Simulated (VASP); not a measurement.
# A VASP study of VN (Uakitite) (PBE + D3(BJ) + U): structure first, properties next, part 3 of 10

What structure does VN (Uakitite) take at this level, and what are its properties? Left out of this account: 1 further run (relaxation: it shows nothing beyond the runs told). The start is a cell from a database of measured crystal structures.

VASP 6.6.1, plane waves and PAW; the level of theory is named at each step.

So far, gap on the k-mesh (eV): step 3 (magnetic order: antiferromagnetic, q = (0, 0, 1/2)) 0.466.

**4. Magnetic order: antiferromagnetic, q = (1/2, 1/2, 0)**

Level of this step: PBE with D3(BJ), DFT+U (V d 4 eV), spin-polarised from an antiferromagnetic start; plane waves and PAW (V_sv, N) (VASP).

Next, a pattern with opposite moments, which needs a doubled cell; q is given in the reciprocal vectors of the primitive cell.

The input, INCAR:

```
SYSTEM = VN
PREC = Accurate
ENCUT = 520
EDIFF = 1E-06
NELM = 100
ISMEAR = 0
SIGMA = 0.05
LREAL = .FALSE.
ALGO = Normal
GGA = PE
IVDW = 12
NBANDS = 26
ISPIN = 2
MAGMOM = 2 -2 0 0
LDAU = .TRUE.
LDAUTYPE = 2
LDAUL = 2 -1
LDAUU = 4 0
LDAUJ = 0 0
LDAUPRINT = 1
LASPH = .TRUE.
LMAXMIX = 4
LORBIT = 11
LWAVE = .FALSE.
LCHARG = .FALSE.
KPAR = 4
ISIF = 2
```

The input, POSCAR:

```
VN
1.0
    0.0000000000      4.1280000000      4.1280000000
    2.0640000000      2.0640000000      4.1280000000
    2.0640000000      2.0640000000      0.0000000000
V N
2 2
Direct
    0.0000000000      0.0000000000      0.0000000000
    0.5000000000      0.0000000000      0.0000000000
    0.0000000000      0.5000000000      0.5000000000
    0.5000000000      0.5000000000      0.5000000000
```

The input, KPOINTS:

```
Automatic mesh
0
Gamma
9 9 9
0 0 0
```

The projector-augmented-wave data sets are V_sv and N (PBE family, release 64).

Run with:

```sh
$ mpirun -np 4 vasp_std
```

The program printed:

```text
[... set-up lines as in an earlier step ...]
 entering main loop
       N       E                     dE             d eps       ncg     rms          rms(c)
DAV:   1     0.439189619295E+03    0.43919E+03   -0.20073E+04  7800   0.160E+03
DAV:   2    -0.872223725628E+01   -0.44791E+03   -0.43163E+03  7974   0.499E+02
DAV:   3    -0.404351812220E+02   -0.31713E+02   -0.30981E+02  8782   0.133E+02
DAV:   4    -0.412332374676E+02   -0.79806E+00   -0.79529E+00  9074   0.201E+01
DAV:   5    -0.412416704416E+02   -0.84330E-02   -0.84252E-02  9164   0.216E+00    0.418E+01
DAV:   6    -0.317689771605E+02    0.94727E+01   -0.71110E+01  9716   0.737E+01    0.144E+01
DAV:   7    -0.312247379822E+02    0.54424E+00   -0.16048E+01  8620   0.375E+01    0.138E+01
DAV:   8    -0.313839332990E+02   -0.15920E+00   -0.11952E+00  8268   0.739E+00    0.862E+00
DAV:   9    -0.315182811260E+02   -0.13435E+00   -0.11636E+00  8540   0.744E+00    0.198E+00
DAV:  10    -0.315529684831E+02   -0.34687E-01   -0.17371E-01  8054   0.441E+00    0.909E-01
DAV:  11    -0.315703212783E+02   -0.17353E-01   -0.15897E-02  8372   0.101E+00    0.518E-01
DAV:  12    -0.315718039682E+02   -0.14827E-02   -0.42698E-03  8014   0.530E-01    0.478E-01
DAV:  13    -0.315738135275E+02   -0.20096E-02   -0.26900E-03  8572   0.472E-01    0.256E-01
DAV:  14    -0.315743784280E+02   -0.56490E-03   -0.12277E-03  8330   0.259E-01    0.114E-01
DAV:  15    -0.315744749335E+02   -0.96505E-04   -0.29882E-04  9246   0.113E-01    0.402E-02
DAV:  16    -0.315744738000E+02    0.11336E-05   -0.38894E-05  8140   0.547E-02    0.238E-02
DAV:  17    -0.315744750394E+02   -0.12394E-05   -0.46479E-06  6762   0.209E-02    0.107E-02
DAV:  18    -0.315744750919E+02   -0.52466E-07   -0.44146E-06  7054   0.174E-02
   1 F= -.33401682E+02 E0= -.33400917E+02  d E =-.153104E-02  mag=     0.0000
```

The job ended after 1.7 min (4 MPI ranks of AMD EPYC 7R43, shared host; peak memory 1.1 GiB; 6.8 min of CPU time).

From OUTCAR (step 4):

```text
  LATTYP: Found a simple tetragonal cell.
 ALAT       =     2.9189367927
 C/A-ratio  =     1.4142135624

 Subroutine GETGRP returns: Found 16 space group operations
 (whereof 16 operations were pure point group operations)

The static configuration has the point symmetry D_4h.

 Found     75 irreducible k-points:

   k-points           NKPTS =     75   k-points in BZ     NKDIM =     75   number of bands    NBANDS=     26

   dimension x,y,z NGX =    48 NGY =   40 NGZ =   24
   dimension x,y,z NGXF=    96 NGYF=   80 NGZF=   48

   ENCUT  =  520.0 eV  38.22 Ry    6.18 a.u.  10.85  9.40  5.43*2*pi/ulx,y,z

   NELECT =      36.0000    total number of electrons

atom =   1  type =  1  l = 2

 onsite density matrix

spin component  1

  0.1667  0.0000  0.0000 -0.0000  0.0000
  0.0000  0.8494 -0.0000  0.0000  0.0000
  0.0000 -0.0000  0.2357  0.0000 -0.0000
 -0.0000  0.0000  0.0000  0.8494  0.0000
  0.0000  0.0000 -0.0000  0.0000  0.2680

spin component  2

  0.1160 -0.0000  0.0000  0.0000 -0.0000
 -0.0000  0.0737 -0.0000 -0.0000 -0.0000
  0.0000 -0.0000  0.2220  0.0000 -0.0000
  0.0000 -0.0000  0.0000  0.0737 -0.0000
 -0.0000 -0.0000 -0.0000 -0.0000  0.2488

 occupancies and eigenvectors

  o =  0.0737  v =  0.0000  0.0000  0.0000  0.0000  0.0000  0.0000  0.9907 -0.0000 -0.1362 -0.0000      0.0000  0.0000  0.0000  0.0000  0.0000  0.0000  0.0000  0.0000  0.0000  0.0000
  o =  0.0737  v =  0.0000  0.0000  0.0000  0.0000  0.0000  0.0000 -0.1362  0.0000 -0.9907  0.0000      0.0000  0.0000  0.0000  0.0000  0.0000  0.0000  0.0000  0.0000  0.0000  0.0000
  o =  0.1160  v =  0.0000  0.0000  0.0000  0.0000  0.0000  1.0000  0.0000  0.0000  0.0000  0.0000      0.0000  0.0000  0.0000  0.0000  0.0000  0.0000  0.0000  0.0000  0.0000  0.0000
  o =  0.1667  v =  1.0000  0.0000  0.0000  0.0000  0.0000  0.0000  0.0000  0.0000  0.0000  0.0000      0.0000  0.0000  0.0000  0.0000  0.0000  0.0000  0.0000  0.0000  0.0000  0.0000
  o =  0.2220  v =  0.0000  0.0000  0.0000  0.0000  0.0000  0.0000 -0.0000 -1.0000 -0.0000 -0.0000      0.0000  0.0000  0.0000  0.0000  0.0000  0.0000  0.0000  0.0000  0.0000  0.0000
  o =  0.2357  v =  0.0000 -0.0000 -1.0000  0.0000  0.0000  0.0000  0.0000  0.0000  0.0000  0.0000      0.0000  0.0000  0.0000  0.0000  0.0000  0.0000  0.0000  0.0000  0.0000  0.0000
  o =  0.2488  v =  0.0000  0.0000  0.0000  0.0000  0.0000  0.0000 -0.0000  0.0000 -0.0000 -1.0000      0.0000  0.0000  0.0000  0.0000  0.0000  0.0000  0.0000  0.0000  0.0000  0.0000
  o =  0.2680  v =  0.0000  0.0000  0.0000  0.0000  1.0000  0.0000  0.0000  0.0000  0.0000  0.0000      0.0000  0.0000  0.0000  0.0000  0.0000  0.0000  0.0000  0.0000  0.0000  0.0000
  o =  0.8494  v =  0.0000 -0.4871  0.0000 -0.8733  0.0000  0.0000  0.0000  0.0000  0.0000  0.0000      0.0000  0.0000  0.0000  0.0000  0.0000  0.0000  0.0000  0.0000  0.0000  0.0000
  o =  0.8494  v =  0.0000 -0.8733  0.0000  0.4871 -0.0000  0.0000  0.0000  0.0000  0.0000  0.0000      0.0000  0.0000  0.0000  0.0000  0.0000  0.0000  0.0000  0.0000  0.0000  0.0000

atom =   2  type =  1  l = 2

 onsite density matrix

spin component  1

  0.1160  0.0000  0.0000 -0.0000  0.0000
  0.0000  0.0737 -0.0000  0.0000 -0.0000
  0.0000 -0.0000  0.2220  0.0000 -0.0000
 -0.0000  0.0000  0.0000  0.0737 -0.0000
  0.0000 -0.0000 -0.0000 -0.0000  0.2488

spin component  2

  0.1667 -0.0000  0.0000  0.0000  0.0000
 -0.0000  0.8494 -0.0000  0.0000  0.0000
  0.0000 -0.0000  0.2357 -0.0000 -0.0000
  0.0000  0.0000 -0.0000  0.8494  0.0000
  0.0000  0.0000 -0.0000  0.0000  0.2680

 occupancies and eigenvectors

  o =  0.0737  v =  0.0000 -0.9830  0.0000  0.1835  0.0000  0.0000  0.0000  0.0000  0.0000  0.0000      0.0000  0.0000  0.0000  0.0000  0.0000  0.0000  0.0000  0.0000  0.0000  0.0000
  o =  0.0737  v =  0.0000  0.1835 -0.0000  0.9830  0.0000  0.0000  0.0000  0.0000  0.0000  0.0000      0.0000  0.0000  0.0000  0.0000  0.0000  0.0000  0.0000  0.0000  0.0000  0.0000
  o =  0.1160  v =  1.0000  0.0000  0.0000  0.0000  0.0000  0.0000  0.0000  0.0000  0.0000  0.0000      0.0000  0.0000  0.0000  0.0000  0.0000  0.0000  0.0000  0.0000  0.0000  0.0000
  o =  0.1667  v =  0.0000  0.0000  0.0000  0.0000  0.0000  1.0000  0.0000  0.0000  0.0000  0.0000      0.0000  0.0000  0.0000  0.0000  0.0000  0.0000  0.0000  0.0000  0.0000  0.0000
  o =  0.2220  v =  0.0000  0.0000  1.0000 -0.0000  0.0000  0.0000  0.0000  0.0000  0.0000  0.0000      0.0000  0.0000  0.0000  0.0000  0.0000  0.0000  0.0000  0.0000  0.0000  0.0000
  o =  0.2357  v =  0.0000  0.0000  0.0000  0.0000  0.0000  0.0000 -0.0000  1.0000  0.0000  0.0000      0.0000  0.0000  0.0000  0.0000  0.0000  0.0000  0.0000  0.0000  0.0000  0.0000
  o =  0.2488  v =  0.0000  0.0000  0.0000  0.0000 -1.0000  0.0000  0.0000  0.0000  0.0000  0.0000      0.0000  0.0000  0.0000  0.0000  0.0000  0.0000  0.0000  0.0000  0.0000  0.0000
  o =  0.2680  v =  0.0000  0.0000  0.0000  0.0000  0.0000  0.0000  0.0000  0.0000  0.0000 -1.0000      0.0000  0.0000  0.0000  0.0000  0.0000  0.0000  0.0000  0.0000  0.0000  0.0000
  o =  0.8494  v =  0.0000  0.0000  0.0000  0.0000  0.0000  0.0000  0.8352  0.0000 -0.5500 -0.0000      0.0000  0.0000  0.0000  0.0000  0.0000  0.0000  0.0000  0.0000  0.0000  0.0000
  o =  0.8494  v =  0.0000  0.0000  0.0000  0.0000  0.0000  0.0000  0.5500  0.0000  0.8352  0.0000      0.0000  0.0000  0.0000  0.0000  0.0000  0.0000  0.0000  0.0000  0.0000  0.0000

 E-fermi :  11.1970

 spin component 1
 k-point     1 :       0.0000    0.0000    0.0000
  band No.  band energies     occupation
    ...
     15       9.2352      1.00000
     16       9.2352      1.00000
     17      10.0063      1.00000
     18      10.0063      1.00000
     19      10.1587      1.00000
     20      11.6019      0.00000
     21      12.0212      0.00000
     22      12.8202      0.00000
     23      13.4252      0.00000
     24      15.1321      0.00000
    ...

 k-point     2 :       0.1111    0.0000    0.0000
  band No.  band energies     occupation
    ...
     15       9.0534      1.00000
     16       9.2067      1.00000
     17       9.2772      1.00000
     18      10.0267      1.00000
     19      10.5084      1.00000
     20      12.0508      0.00000
     21      12.9941      0.00000
     22      13.1611      0.00000
     23      14.0142      0.00000
     24      15.1070      0.00000
    ...

 k-point     3 :       0.2222    0.0000    0.0000
  band No.  band energies     occupation
    ...
     14       7.5260      1.00000
     15       8.1015      1.00000
     16       8.1341      1.00000
     17       9.3867      1.00000
     18      11.0279      1.00000
     19      11.2073      0.38610
     20      12.7754      0.00000
     21      13.7804      0.00000
     22      14.5782      0.00000
     23      15.0398      0.00000
    ...

 k-point     4 :       0.3333    0.0000    0.0000
  band No.  band energies     occupation
    ...
     13       6.0797      1.00000
     14       6.8978      1.00000
     15       7.2671      1.00000
     16       7.5065      1.00000
     17       9.5170      1.00000
     18      11.4595      0.00000
     19      12.3889      0.00000
     20      13.6048      0.00000
     21      14.3764      0.00000
     22      14.9565      0.00000
    ...

 Edisp (eV)   -1.82721

  Total       3.61973     3.61973     9.73742     0.00000    -0.00000     0.00000
  in kB     164.89118   164.89118   443.57318     0.00000    -0.00000     0.00000
  external pressure =      257.79 kB  Pullay stress =        0.00 kB

  energy-cutoff  :      520.00
  volume of cell :       35.17
      direct lattice vectors                 reciprocal lattice vectors
     0.000000000  4.128000000  4.128000000    -0.242248062  0.242248062  0.000000000
     2.064000000  2.064000000  4.128000000     0.242248062 -0.242248062  0.242248062
     2.064000000  2.064000000  0.000000000     0.242248062  0.242248062 -0.242248062

 POSITION                                       TOTAL-FORCE (eV/Angst)
 -----------------------------------------------------------------------------------
      0.00000      0.00000      0.00000        -0.000000     -0.000000     -0.000000
      0.00000      2.06400      2.06400         0.000000     -0.000000      0.000000
      2.06400      2.06400      2.06400         0.000000      0.000000     -0.000000
      2.06400      4.12800      4.12800         0.000000      0.000000      0.000000
 -----------------------------------------------------------------------------------
    total drift:                                0.000000      0.000000      0.000000

  FREE ENERGIE OF THE ION-ELECTRON SYSTEM (eV)
  ---------------------------------------------------
  free  energy   TOTEN  =       -33.4016820223 eV

  energy  without entropy=      -33.4001509808  energy(sigma->0) =      -33.40091650

 total charge
# of ion       s       p       d       tot
------------------------------------------
    1        2.253   6.294   3.070  11.617
    2        2.253   6.294   3.070  11.617
    3        1.242   2.579   0.000   3.820
    4        1.242   2.579   0.000   3.820
--------------------------------------------------
tot          6.990  17.744   6.140  30.874

 magnetization (x)
# of ion       s       p       d       tot
------------------------------------------
    1        0.007   0.016   1.629   1.652
    2       -0.007  -0.016  -1.629  -1.652
    3        0.003   0.041   0.000   0.043
    4       -0.003  -0.041   0.000  -0.043
--------------------------------------------------
tot          0.000   0.000   0.000   0.000

[... 6 further parts left out ...]
```

At this level the cell is under a pressure of 25.8 GPa, so at these settings it is away from equilibrium.

Numbers from this step:

| Property | Result |
| --- | --- |
| SCF cycles | 18 |
| irreducible k-points | 75 |
| symmetry operations | 16 |
| free energy (TOTEN) | -33.40 eV |
| energy at zero smearing | -33.40 eV |
| Fermi energy | 11.20 eV |
| pressure | 25.78 GPa |
| metallic | yes |

Spin moment in the PAW sphere by atom:

| atom | spin moment in the PAW sphere (μB) |
| --- | --- |
| V1 | 1.65 |
| V2 | -1.65 |
| N3 | 0.04 |
| N4 | -0.04 |

The energy lies -200.3 meV an atom from the first pattern. The run ends antiferromagnetic with a largest moment of 1.65 μB, and the mesh shows no gap.

**5. The orders side by side**

This step: collinear orders at PBE, DFT+U (V d 4 eV); plane waves and PAW (VASP 6.6.1).

No new run; the numbers come from the runs before.

Patterns, by row:

| start | atoms | energy less that of the first (meV/atom) | largest site moment (μB) | end state |
| --- | --- | --- | --- | --- |
| ferromagnetic | 2 | 0 | 1.84 | ferromagnetic |
| antiferromagnetic, q = (0, 0, 1/2) | 4 | -245 | 1.76 | antiferromagnetic |
| antiferromagnetic, q = (1/2, 1/2, 0) | 4 | -200.3 | 1.65 | antiferromagnetic |

The session goes on in the lowest magnetic state found: antiferromagnetic, q = (0, 0, 1/2). The next one lies 44.6 meV an atom higher.

(Continued in part 4 of 10.)

[Lines on the potential files, build, host, timing and source positions are cut from VASP's logs without a mark.]

[Logs are printed without paths, hosts, clocks, repeated set-up lines and the standing remarks that a program may print on its own settings, such as how far it seeks lower states.]

[Hosts, paths, dates, database ids (printed as entryN), source tags and the programs' standing remarks are cut or masked in the printed files.]

[A measured line is paired with the nearest computed mode of its activity, which favours agreement.]

[In band tables of VASP the shares of atoms and orbitals are scaled to a sum of 1 inside the atoms' spheres.]
